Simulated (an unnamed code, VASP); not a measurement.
## LiMoO2 in two plane-wave programs

Wanted: the spread between two codes on one cell, functional and k mesh. The cell is taken from a series of runs on this material, whose earlier steps may have relaxed or scaled it; both programs get it as it stands.

Main program and level: unnamed code; plane waves, with VASP 6.6.1 beside it; single point at LDA.

### 1. Set-up

It takes space group R-3m (No. 166, trigonal). The conventional cell has a = 2.769 Å, b = 2.769 Å, c = 16.050 Å, α = 90.00°, β = 90.00°, γ = 120.00°. Mo has 6 O at 2.12 Å nearest. Nearest to O lie 3 Li at 2.05 Å and 3 Mo at 2.12 Å. Nearest to Li lie 6 O at 2.05 Å. Farther neighbours and most contacts between anions are not listed.

Structure file:

```xyz
16
Lattice="5.5385 0.0000 0.0000 2.7693 -4.7965 0.0000 2.7693 1.5988 -5.3498" Properties=species:S:1:pos:R:3 pbc="T T T"
Mo    1.3846   -2.3983    0.0000
Mo    0.0000    0.0000    0.0000
Mo    4.1539   -2.3983    0.0000
Mo    2.7693    0.0000    0.0000
O     6.9232   -2.3983   -3.9545
O     5.5385    0.0000   -3.9545
O     4.1539   -2.3983   -3.9545
O     2.7693    0.0000   -3.9545
O     4.1539   -0.7994   -1.3953
O     5.5385   -3.1977   -1.3953
O     6.9232   -0.7994   -1.3953
O     8.3078   -3.1977   -1.3953
Li    1.3846    0.7994   -2.6749
Li    2.7693   -1.5988   -2.6749
Li    4.1539    0.7994   -2.6749
Li    5.5385   -1.5988   -2.6749
```

### 2. VASP: single point, LDA

A single point gives forces, pressure and levels at one fixed geometry, so differences don't come from the geometry; what else differs is listed under the comparison.

Lines of VASP's logs that name or quote its potential files are left out.

Contents of INCAR:

```
SYSTEM = LiMoO2
PREC = Accurate
ENCUT = 650
EDIFF = 1E-06
NELM = 100
ISMEAR = 0
SIGMA = 0.05
LREAL = .FALSE.
ALGO = Normal
GGA = PW92
NBANDS = 74
LASPH = .TRUE.
LORBIT = 11
LWAVE = .FALSE.
LCHARG = .FALSE.
KPAR = 2
NCORE = 2
ISIF = 2
```

Contents of POSCAR:

```
LiMoO2
1.0
    5.5385403152      0.0000000000      0.0000000000
    2.7692701576     -4.7965166130      0.0000000000
    2.7692701576      1.5988388710     -5.3498341490
Mo O Li
4 8 4
Direct
    0.0000000000      0.5000000000      0.0000000000
    0.0000000000      0.0000000000      0.0000000000
    0.5000000000      0.5000000000      0.0000000000
    0.5000000000      0.0000000000      0.0000000000
    0.5072135800      0.7463932100      0.7391796300
    0.5072135800      0.2463932100      0.7391796300
    0.0072135800      0.7463932100      0.7391796300
    0.0072135800      0.2463932100      0.7391796300
    0.4927864200      0.2536067900      0.2608203700
    0.4927864200      0.7536067900      0.2608203700
    0.9927864200      0.2536067900      0.2608203700
    0.9927864200      0.7536067900      0.2608203700
    0.0000000000      0.0000000000      0.5000000000
    0.0000000000      0.5000000000      0.5000000000
    0.5000000000      0.0000000000      0.5000000000
    0.5000000000      0.5000000000      0.5000000000
```

Contents of KPOINTS:

```
Automatic mesh
0
Gamma
3 3 2
0 0 0
```

The projector-augmented-wave data sets are Mo_sv, O and Li_sv (LDA family, release 64).

The run is started by

```
$ mpirun -np 4 vasp_std
```

Numbers of over 12 decimals in the logs are rounded to 6 here.

What it wrote:

```text
[banner, memory and clock lines left out]
running    4 mpi-ranks, on    1 nodes
 distrk:  each k-point on    2 cores,    2 groups
 distr:  one band on    2 cores,    1 groups

 POSCAR found type information on POSCAR MoO Li
 POSCAR found :  3 types and      16 ions
|                                                                             |
|               ----> ADVICE to this user running VASP <----                  |
|                                                                             |
|     You enforced a specific xc type in the INCAR file but a different       |
|     [... a line on the potential file left out ...]
|     I HOPE YOU KNOW WHAT YOU ARE DOING!                                     |
|                                                                             |

 LDA part: xc-table for (Slater(with rela. corr.)+PW92), standard interpolation
|                                                                             |
|           W    W    AA    RRRRR   N    N  II  N    N   GGGG   !!!           |
|           W    W   A  A   R    R  NN   N  II  NN   N  G    G  !!!           |
|           W    W  A    A  R    R  N N  N  II  N N  N  G       !!!           |
|           W WW W  AAAAAA  RRRRR   N  N N  II  N  N N  G  GGG   !            |
|           WW  WW  A    A  R   R   N   NN  II  N   NN  G    G                |
|           W    W  A    A  R    R  N    N  II  N    N   GGGG   !!!           |
|                                                                             |
|     Your reciprocal lattice and k-lattice belong to different lattice       |
|     classes:                                                                |
|                                                                             |
|        The reciprocal lattice is rhombohedral (trigonal),                   |
|        whereas your k-lattice is base-centered monoclinic.                  |
|                                                                             |
|     Results are often still useful ...                                      |
|                                                                             |

 POSCAR, INCAR and KPOINTS ok, starting setup
 FFT: planning ... GRIDC
 FFT: planning ... GRID_SOFT
 FFT: planning ... GRID
 WAVECAR not read
 entering main loop
       N       E                     dE             d eps       ncg     rms          rms(c)
DAV:   1     0.149233327335E+04    0.14923E+04   -0.73256E+04  1184   0.200E+03
DAV:   2    -0.328494664981E+02   -0.15252E+04   -0.14578E+04  1262   0.563E+02
DAV:   3    -0.148497346579E+03   -0.11565E+03   -0.11368E+03  1418   0.149E+02
DAV:   4    -0.155962213015E+03   -0.74649E+01   -0.74313E+01  1944   0.268E+01
DAV:   5    -0.156446616762E+03   -0.48440E+00   -0.48398E+00  1640   0.539E+00    0.628E+01
DAV:   6    -0.136138559780E+03    0.20308E+02   -0.94612E+01  1356   0.452E+01    0.138E+01
DAV:   7    -0.135065296812E+03    0.10733E+01   -0.11243E+01  1356   0.176E+01    0.179E+01
DAV:   8    -0.135093677261E+03   -0.28380E-01   -0.40402E+00  1338   0.106E+01    0.103E+01
DAV:   9    -0.134738724918E+03    0.35495E+00   -0.48929E-01  1316   0.428E+00    0.268E+00
DAV:  10    -0.134699609822E+03    0.39115E-01   -0.21528E-01  1338   0.188E+00    0.391E-01
DAV:  11    -0.134700987923E+03   -0.13781E-02   -0.21013E-02  1662   0.458E-01    0.177E-01
DAV:  12    -0.134700861503E+03    0.12642E-03   -0.65652E-04  1494   0.126E-01    0.865E-02
DAV:  13    -0.134700852946E+03    0.85577E-05   -0.12187E-04  1582   0.490E-02    0.623E-02
DAV:  14    -0.134700845519E+03    0.74270E-05   -0.33082E-05  1494   0.261E-02    0.428E-03
DAV:  15    -0.134700845382E+03    0.13639E-06   -0.17175E-06   902   0.513E-03
   1 F= -.13470085E+03 E0= -.13469277E+03  d E =-.161594E-01
```

From OUTCAR (step 2):

```text
ion  position               nearest neighbor table
   1  0.000  0.500  0.000-   6 2.12  10 2.12  12 2.12   8 2.12   7 2.12  11 2.12   3 2.77   3 2.77
                             4 2.77   2 2.77   4 2.77   2 2.77
   2  0.000  0.000  0.000-   5 2.12   9 2.12  11 2.12   7 2.12  12 2.12   8 2.12   4 2.77   4 2.77
                             3 2.77   3 2.77   1 2.77   1 2.77
   3  0.500  0.500  0.000-   8 2.12  12 2.12  10 2.12   6 2.12   5 2.12   9 2.12   1 2.77   1 2.77
                             4 2.77   4 2.77   2 2.77   2 2.77
   4  0.500  0.000  0.000-   7 2.12  11 2.12   9 2.12   5 2.12  10 2.12   6 2.12   2 2.77   2 2.77
                             3 2.77   1 2.77   3 2.77   1 2.77
   5  0.507  0.746  0.739-  14 2.05  16 2.05  15 2.05   2 2.12   4 2.12   3 2.12
   6  0.507  0.246  0.739-  13 2.05  15 2.05  16 2.05   1 2.12   3 2.12   4 2.12
   7  0.007  0.746  0.739-  14 2.05  16 2.05  13 2.05   4 2.12   2 2.12   1 2.12
   8  0.007  0.246  0.739-  13 2.05  15 2.05  14 2.05   3 2.12   1 2.12   2 2.12
   9  0.493  0.254  0.261-  14 2.05  16 2.05  15 2.05   2 2.12   4 2.12   3 2.12
  10  0.493  0.754  0.261-  13 2.05  15 2.05  16 2.05   1 2.12   3 2.12   4 2.12
  11  0.993  0.254  0.261-  14 2.05  16 2.05  13 2.05   4 2.12   2 2.12   1 2.12
  12  0.993  0.754  0.261-  13 2.05  15 2.05  14 2.05   3 2.12   1 2.12   2 2.12
  13  0.000  0.000  0.500-   6 2.05   8 2.05  10 2.05  12 2.05  11 2.05   7 2.05
  14  0.000  0.500  0.500-   5 2.05   7 2.05   9 2.05  11 2.05   8 2.05  12 2.05
  15  0.500  0.000  0.500-   6 2.05   8 2.05  10 2.05  12 2.05   5 2.05   9 2.05
  16  0.500  0.500  0.500-   5 2.05   7 2.05   9 2.05  11 2.05  10 2.05   6 2.05

  LATTYP: Found a trigonal (rhomboedric) cell.
 ALAT       =     6.2326453744
 COS(alpha) =     0.6051648461

 Subroutine GETGRP returns: Found 12 space group operations
 (whereof 12 operations were pure point group operations)

The static configuration has the point symmetry D_3d.

 Found      8 irreducible k-points:

   k-points           NKPTS =      8   k-points in BZ     NKDIM =      8   number of bands    NBANDS=     74

   dimension x,y,z NGX =    48 NGY =   48 NGZ =   54
   dimension x,y,z NGXF=    96 NGYF=   96 NGZF=  108

   ENCUT  =  650.0 eV  47.77 Ry    6.91 a.u.  11.51 11.51 12.96*2*pi/ulx,y,z

   NELECT =     116.0000    total number of electrons

 k-points in reciprocal lattice and weights: Automatic mesh
   0.00000000  0.00000000  0.00000000       0.056
   0.33333333  0.00000000  0.00000000       0.111
   0.00000000  0.33333333 -0.00000000       0.222
  -0.33333333  0.33333333  0.00000000       0.111
   0.00000000  0.00000000  0.50000000       0.056
   0.33333333  0.00000000  0.50000000       0.111
   0.00000000  0.33333333  0.50000000       0.222
  -0.33333333  0.33333333  0.50000000       0.111

 average (electrostatic) potential at core
       1 -73.9387       2 -73.9387       3 -73.9387       4 -73.9387       5 -68.4302
       6 -68.4302       7 -68.4302       8 -68.4302       9 -68.4302      10 -68.4302
      11 -68.4302      12 -68.4302      13 -58.0384      14 -58.0384      15 -58.0384
      16 -58.0384

 E-fermi :   8.9202

 k-point     1 :       0.0000    0.0000    0.0000
  band No.  band energies     occupation
    ...
     54       5.9010      2.00000
     55       5.9010      2.00000
     56       6.9525      2.00000
     57       8.2597      2.00000
     58       8.2597      2.00000
     59      11.5170      0.00000
     60      11.5170      0.00000
     61      11.5556      0.00000
     62      11.5556      0.00000
     63      11.5556      0.00000
    ...

 k-point     2 :       0.3333    0.0000    0.0000
  band No.  band energies     occupation
    ...
     53       6.1238      2.00000
     54       7.1259      2.00000
     55       7.1563      2.00000
     56       7.1563      2.00000
     57       8.3681      2.00000
     58       8.9623      0.23364
     59       9.4695      0.00000
     60       9.4695      0.00000
     61       9.9835      0.00000
     62      10.4592      0.00000
    ...

 k-point     3 :       0.0000    0.3333   -0.0000
  band No.  band energies     occupation
    ...
     54       7.0540      2.00000
     55       7.0540      2.00000
     56       7.1992      2.00000
     57       8.1422      2.00000
     58       8.9238      0.91711
     59       9.4419      0.00000
     60       9.4419      0.00000
     61       9.7554      0.00000
     62      10.4627      0.00000
     63      11.4175      0.00000
    ...

  Total       -8.5297555     -8.5297555     -8.0467625      0.0000000      0.0000000      0.0000000
  in kB      -96.1580334    -96.1580335    -90.7131345      0.0000000      0.0000000      0.0000000
  external PRESSURE =     -94.3430671 kB  Pullay stress =       0.0000000 kB

  energy-cutoff  :      650.00
  volume of cell :      142.12
      direct lattice vectors                 reciprocal lattice vectors
     5.538540315  0.000000000  0.000000000     0.180552987  0.104242316  0.124614455
     2.769270158 -4.796516613  0.000000000     0.000000000 -0.208484632 -0.062307227
     2.769270158  1.598838871 -5.349834149     0.000000000  0.000000000 -0.186921682

 POSITION                                       TOTAL-FORCE (eV/Angst)
 -----------------------------------------------------------------------------------
      1.38464     -2.39826      0.00000        -0.000000     -0.000000      0.000000
      0.00000      0.00000      0.00000        -0.000000     -0.000000      0.000000
      4.15391     -2.39826      0.00000        -0.000000      0.000000     -0.000000
      2.76927      0.00000      0.00000        -0.000000      0.000000     -0.000000
      6.92318     -2.39826     -3.95449         0.000000      0.000000     -0.368971
      5.53854      0.00000     -3.95449         0.000000      0.000000     -0.368971
      4.15391     -2.39826     -3.95449         0.000000      0.000000     -0.368971
      2.76927      0.00000     -3.95449         0.000000      0.000000     -0.368971
      4.15391     -0.79942     -1.39535        -0.000000     -0.000000      0.368971
      5.53854     -3.19768     -1.39535        -0.000000     -0.000000      0.368971
      6.92318     -0.79942     -1.39535        -0.000000     -0.000000      0.368971
      8.30781     -3.19768     -1.39535        -0.000000     -0.000000      0.368971
      1.38464      0.79942     -2.67492        -0.000000     -0.000000      0.000000
      2.76927     -1.59884     -2.67492        -0.000000      0.000000      0.000000
      4.15391      0.79942     -2.67492        -0.000000      0.000000      0.000000
      5.53854     -1.59884     -2.67492        -0.000000      0.000000      0.000000
 -----------------------------------------------------------------------------------
    total drift:                                0.000000      0.000000     -0.000000

  FREE ENERGIE OF THE ION-ELECTRON SYSTEM (eV)
  ---------------------------------------------------
  free  energy   TOTEN  =      -134.7008453824 eV

  energy  without entropy=     -134.6846859829  energy(sigma->0) =     -134.69276568

 total charge
# of ion       s       p       d       tot
------------------------------------------
    1        2.285   6.223   3.963  12.471
    2        2.285   6.223   3.963  12.471
    3        2.285   6.223   3.963  12.471
    4        2.285   6.223   3.963  12.471
    5        1.543   3.470   0.000   5.013
    6        1.543   3.470   0.000   5.013
    7        1.543   3.470   0.000   5.013
    8        1.543   3.470   0.000   5.013
    9        1.543   3.470   0.000   5.013
   10        1.543   3.470   0.000   5.013
   11        1.543   3.470   0.000   5.013
   12        1.543   3.470   0.000   5.013
   13        2.022   0.076   0.000   2.098
   14        2.022   0.076   0.000   2.098
   15        2.022   0.076   0.000   2.098
   16        2.022   0.076   0.000   2.098
--------------------------------------------------
tot         29.572  52.956  15.853  98.381

[... 3 further parts left out ...]
```

This run has no spin polarisation, although Mo can carry a moment. The k-mesh is coarse for a metal.

(Part 1 of 2 ends here.)

[Lines on the potential files, build, host, timing and source positions are cut from VASP's logs without a mark.]

[Logs are printed without paths, hosts, clocks, repeated set-up lines and the standing remarks that a program may print on its own settings, such as how far it seeks lower states.]

[Hosts, paths, dates, database ids (printed as entryN), source tags and the programs' standing remarks are cut or masked in the printed files.]
